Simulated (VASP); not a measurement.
# HfBe2 (P6/mmm) in VASP: notebook

The runs below take HfBe2 through single point, with PBEsol.

All numbers are computed with VASP 6.6.1; they aren't measurements. Logs are shortened: lines on timing, memory, paths and dates and some standing lists are left out, and cuts for length are marked.

### 1 Starting point

It takes space group P6/mmm (No. 191, hexagonal). Conventional cell: a = 3.780 Å, b = 3.780 Å, c = 3.170 Å, α = 90.00°, β = 90.00°, γ = 120.00°. Around Hf (site symmetry 6/mmm) lie 12 Be at 2.70 Å. Be (site symmetry -6m2) has 3 Be at 2.18 Å as nearest neighbours.

The cell comes from a database or a generator and needn't be the stable form of this composition.

### 2 Single point, PBEsol

Input file INCAR:

```
PREC = Accurate
ENCUT = 520
EDIFF = 1E-6
ISMEAR = -1
SIGMA = 0.15
LREAL = F
LASPH = T
NELM = 80
ALGO = Normal
ISIF = 2
LWAVE = F
LCHARG = F
GGA = PS
NBANDS = 14
```

Input file KPOINTS:

```
Automatic mesh
0
Gamma
  7 7 7
```

Input file POSCAR:

```
HfBe2
1.0
    3.7795010000      0.0000000000      0.0000000000
   -1.8897505000      3.2731438796      0.0000000000
    0.0000000000      0.0000000000      3.1699580000
Hf Be
1 2
Direct
    0.0000000000      0.0000000000      0.0000000000
    0.3333330000      0.6666670000      0.5000000000
    0.6666670000      0.3333330000      0.5000000000
```

Potentials or basis: VASP PAW PBE potentials, release 64 (Hf_pv, Be).

Command:

```sh
$ cat potpaw_PBE.64/Hf_pv/POTCAR potpaw_PBE.64/Be/POTCAR > POTCAR
$ mpirun -np 1 vasp_std > vasp.out
```

OUTCAR:

```text
PREC = Accurate
   ENCUT = 520
   EDIFF = 1E-6
   ISMEAR = -1
   LREAL = F
   LASPH = T
   NELM = 80
   ISIF = 2
   GGA = PS

 ion  position               nearest neighbor table
   1  0.000  0.000  0.000-   2 2.70   3 2.70   2 2.70   3 2.70   2 2.70   2 2.70   3 2.70   3 2.70
                             3 2.70   3 2.70   2 2.70   2 2.70
   2  0.333  0.667  0.500-   3 2.18   3 2.18   3 2.18   1 2.70   1 2.70   1 2.70   1 2.70   1 2.70
                             1 2.70
   3  0.667  0.333  0.500-   2 2.18   2 2.18   2 2.18   1 2.70   1 2.70   1 2.70   1 2.70   1 2.70
                             1 2.70

  LATTYP: Found a hexagonal cell.
 ALAT       =     3.7795010000
 C/A-ratio  =     0.8387239479

  Lattice vectors:

 A1 = (   3.7795010000,   0.0000000000,   0.0000000000)
 A2 = (  -1.8897505000,   3.2731438796,   0.0000000000)
 A3 = (   0.0000000000,   0.0000000000,   3.1699580000)

Analysis of symmetry for initial positions (statically):
=====================================================================
 Subroutine PRICEL returns:
 Original cell was already a primitive cell.

 Routine SETGRP: Setting up the symmetry group for a
 hexagonal supercell.

 Subroutine GETGRP returns: Found 24 space group operations
 (whereof 24 operations were pure point group operations)
 out of a pool of 24 trial point group operations.

The static configuration has the point symmetry D_6h.

Analysis of symmetry for dynamics (positions and initial velocities):
=====================================================================
 Subroutine PRICEL returns:
 Original cell was already a primitive cell.

 Routine SETGRP: Setting up the symmetry group for a
 hexagonal supercell.

 Subroutine GETGRP returns: Found 24 space group operations
 (whereof 24 operations were pure point group operations)
 out of a pool of 24 trial point group operations.

The dynamic configuration has the point symmetry D_6h.

 Subroutine INISYM returns: Found 24 space group operations
 (whereof 24 operations are pure point group operations),
 and found     1 'primitive' translations

----------------------------------------------------------------------------------------

                                     Primitive cell

  volume of cell :      39.2151

  direct lattice vectors                    reciprocal lattice vectors
     3.779501000  0.000000000  0.000000000     0.264585193  0.152758332  0.000000000
    -1.889750500  3.273143880  0.000000000     0.000000000  0.305516664  0.000000000
     0.000000000  0.000000000  3.169958000     0.000000000  0.000000000  0.315461593

  length of vectors
     3.779501000  3.779501000  3.169958000     0.305516664  0.305516664  0.315461593
[... 92 lines left out ...]
   TEBEG  =    0.0;   TEEND  =   0.0 temperature during run
   PSTRESS=    0.0 pullay stress
   NELECT =      14.0000    total number of electrons
   NUPDOWN=      -1.0000    fix difference up-down
   EMIN   =  10.00;   EMAX   =-10.00  energy-range for DOS
   EFERMI =   0.00;   METHOD = LEGACY
   ISMEAR =    -1;   SIGMA  =   0.15  broadening in eV -4-tet -1-fermi 0-gaus
   EFERMI_NEDOS =   21; number of points for ismear=-14 and -15
   IALGO  =     38    algorithm
   IMIX   =      4    mixing-type and parameters
     AMIX     =   0.40;   BMIX     =  1.00
     AMIX_MAG =   1.60;   BMIX_MAG =  1.00
  volume/ion in A,a.u.               =      13.07        88.21
  Fermi-wavevector in a.u.,A,eV,Ry     =   1.161359  2.194650 18.350922  1.348755
  Thomas-Fermi vector in A             =   2.297932
   LORBIT       =      0    0 simple, 1 ext, 2 COOP (PROOUT), +10 PAW based schemes
   GGA     = PS    functional components
   LHFCALC =     F    Hartree Fock is set to
   AEXX    =    0.0000 exact exchange contribution
   IVDW    =     0    specifies the selected vdW correction
   LEPSILON=     F    determine dielectric tensor
   LRPA    =     F    only Hartree local field effects (RPA)
 non-spin polarized calculation
  energy-cutoff  :      520.00
  volume of cell :       39.22
 maximum number of plane-waves:      1065
   NGX = 15   NGY = 15   NGZ = 11

 number of electron      13.9999998 magnetization

 Free energy of the ion-electron system (eV)
  ---------------------------------------------------
  ext. energy  EPLUGINS =         0.00000000
  ---------------------------------------------------
  free energy    TOTEN  =       -19.03943977 eV

  energy without entropy =      -18.91016716  energy(sigma->0) =      -18.97480347

 E-fermi :   4.4393     XC(G=0): -10.9662

 val. band max:        4.3782466989   @ k =   0.4286   0.0000   0.2857
 cond. band min:       4.4650682971   @ k =   0.2857  -0.0000   0.4286
 fundamental gap:      0.0868215982
 Fermi energy:         4.4393032503

 k-point     1 :       0.0000    0.0000    0.0000
  band No.  band energies     occupation
      1     -25.4376      2.00000
      2     -25.4376      2.00000
      3     -25.1529      2.00000
      4      -3.6019      2.00000
      5       3.4018      1.99802
      6       3.4018      1.99802
      7       3.9917      1.90371
      8       8.2569      0.00000
      9       8.9955      0.00000
     10       8.9955      0.00000
     11      10.1182      0.00000
     12      10.1182      0.00000
     13      10.5576      0.00000
     14      12.8576      0.00000
[... 377 lines left out ...]
      1     -25.4993      2.00000
      2     -25.4706      2.00000
      3     -25.4094      2.00000
      4       0.3544      2.00000
      5       1.1805      2.00000
      6       2.2345      2.00000
      7       4.1461      1.75196
      8       4.3105      1.40478
      9       7.9435      0.00000
     10       9.1441      0.00000
     11      10.7134      0.00000
     12      11.7938      0.00000
     13      12.4124      0.00000
     14      13.8950      0.00000

 [... further k-points ...]
[... 5 lines left out ...]
  --------------------------------------------------------------------------------------
  -------------------------------------------------------------------------------------
  Total       -0.4267754     -0.4267754     -0.7352228     -0.0000000      0.0000000      0.0000000
  in kB      -17.4364018    -17.4364018    -30.0383768     -0.0000000      0.0000000      0.0000000
  external PRESSURE =     -21.6370601 kB  Pullay stress =       0.0000000 kB

 VOLUME and BASIS-vectors are now :
 -----------------------------------------------------------------------------
  energy-cutoff  :      520.00
  volume of cell :       39.22
      direct lattice vectors                 reciprocal lattice vectors
     3.779501000  0.000000000  0.000000000     0.264585193  0.152758332  0.000000000
    -1.889750500  3.273143880  0.000000000     0.000000000  0.305516664  0.000000000
     0.000000000  0.000000000  3.169958000     0.000000000  0.000000000  0.315461593

 POSITION                                       TOTAL-FORCE (eV/Angst)
 -----------------------------------------------------------------------------------
      0.00000      0.00000      0.00000         0.000000     -0.000000      0.000000
     -0.00000      2.18210      1.58498         0.000000      0.000000      0.000000
      1.88975      1.09105      1.58498        -0.000000      0.000000     -0.000000
 -----------------------------------------------------------------------------------
    total drift:                               -0.000000      0.000000      0.000000

  FREE ENERGIE OF THE ION-ELECTRON SYSTEM (eV)
  ---------------------------------------------------
  free  energy   TOTEN  =       -19.0394397695 eV

  energy  without entropy=      -18.9101671629  energy(sigma->0) =      -18.97480347
```

stdout:

```text
POSCAR found type information on POSCAR HfBe
 POSCAR found :  2 types and       3 ions
 scaLAPACK will be used
 -----------------------------------------------------------------------------
|                                                                             |
|                                                                             |
|     You enforced a specific xc type in the INCAR file but a different       |
|     I HOPE YOU KNOW WHAT YOU ARE DOING!                                     |
|                                                                             |
 -----------------------------------------------------------------------------

 LDA part: xc-table for (Slater+PW92), standard interpolation
 POSCAR, INCAR and KPOINTS ok, starting setup
 FFT: planning ... GRIDC
 FFT: planning ... GRID_SOFT
 FFT: planning ... GRID
 WAVECAR not read
 entering main loop
```

Wall time 6.3 s (1 thread of Intel Xeon 6975P-C (Granite Rapids), shared host); peak memory 0.15 GiB.

What came out:

```
Free energy            : -19.0394 eV
Pressure               : -2.2 GPa
Band gap on the k mesh : none (metal or under the smearing width)
```

Stress tensor (GPa, compression positive):
```
-1.74  0.00  0.00
 0.00 -1.74  0.00
 0.00  0.00 -3.00
```

Caveat: the PAW data sets were made with another functional, which shifts forces and pressure a little.

### 3 Single point, PBEsol

Input file INCAR:

```
PREC = Accurate ; ENCUT = 520
EDIFF = 1E-6 ; ISMEAR = -1
SIGMA = 0.15 ; LREAL = False
LASPH = True ; NELM = 60
ALGO = Normal ; ISIF = 2
LWAVE = False ; LCHARG = False
LDIPOL = True ; IDIPOL = 3
DIPOL = 0.5 0.5 0.513 ; GGA = PS
NBANDS = 31
```

Input file KPOINTS:

```
Automatic mesh
0
Gamma
  5 5 1
```

Input file POSCAR:

```
HfBe2
1.0
    3.7795010000      0.0000000000      0.0000000000
   -1.8897505000      3.2731438796      0.0000000000
    0.0000000000      0.0000000000     19.9248950000
Hf Be
3 6
Direct
    0.0000000000      0.0000000000      0.3011308215
    0.0000000000      0.0000000000      0.4602261643
    0.0000000000      0.0000000000      0.6193215071
    0.3333330000      0.6666670000      0.3806784929
    0.6666670000      0.3333330000      0.3806784929
    0.3333330000      0.6666670000      0.5397738357
    0.6666670000      0.3333330000      0.5397738357
    0.3333330000      0.6666670000      0.6988691785
    0.6666670000      0.3333330000      0.6988691785
```

Potentials or basis: VASP PAW PBE potentials, release 64 (Hf_pv, Be).

Command:

```sh
$ cat potpaw_PBE.64/Hf_pv/POTCAR potpaw_PBE.64/Be/POTCAR > POTCAR
$ mpirun -np 1 vasp_std > vasp.out
```

It took 90 s on 1 thread of Intel Xeon 6975P-C (Granite Rapids), shared host; peak memory 0.33 GiB.

Results (log left out):

```
Free energy            : -53.1526 eV
Largest force          : 0.969 eV/Å
Band gap on the k mesh : none (metal or under the smearing width)
```

Forces on the atoms (eV/Å):
```
Hf   0.000  0.000  0.954
Hf   0.000  0.000 -0.055
Hf   0.000  0.000  0.969
Be   0.000  0.000 -0.279
Be   0.000  0.000 -0.279
Be   0.000  0.000 -0.125
Be   0.000  0.000 -0.125
Be   0.000  0.000 -0.531
Be   0.000  0.000 -0.531
```

Levels at points of the mesh, in eV from the Fermi level:
```tsv
k point	band 18	band 19	band 20	band 21	band 22	band 23	band 24	band 25
(0.00, 0.00, 0.00)	-0.14	-0.14	0.00	0.64	0.64	1.09	1.09	1.68
```

Caveat: the k mesh is coarse (spacing up to 0.38 Å⁻¹), so the values aren't converged; the PAW data sets were made with another functional, which shifts forces and pressure a little. Spin-orbit coupling is left out, which matters for the levels of Hf.
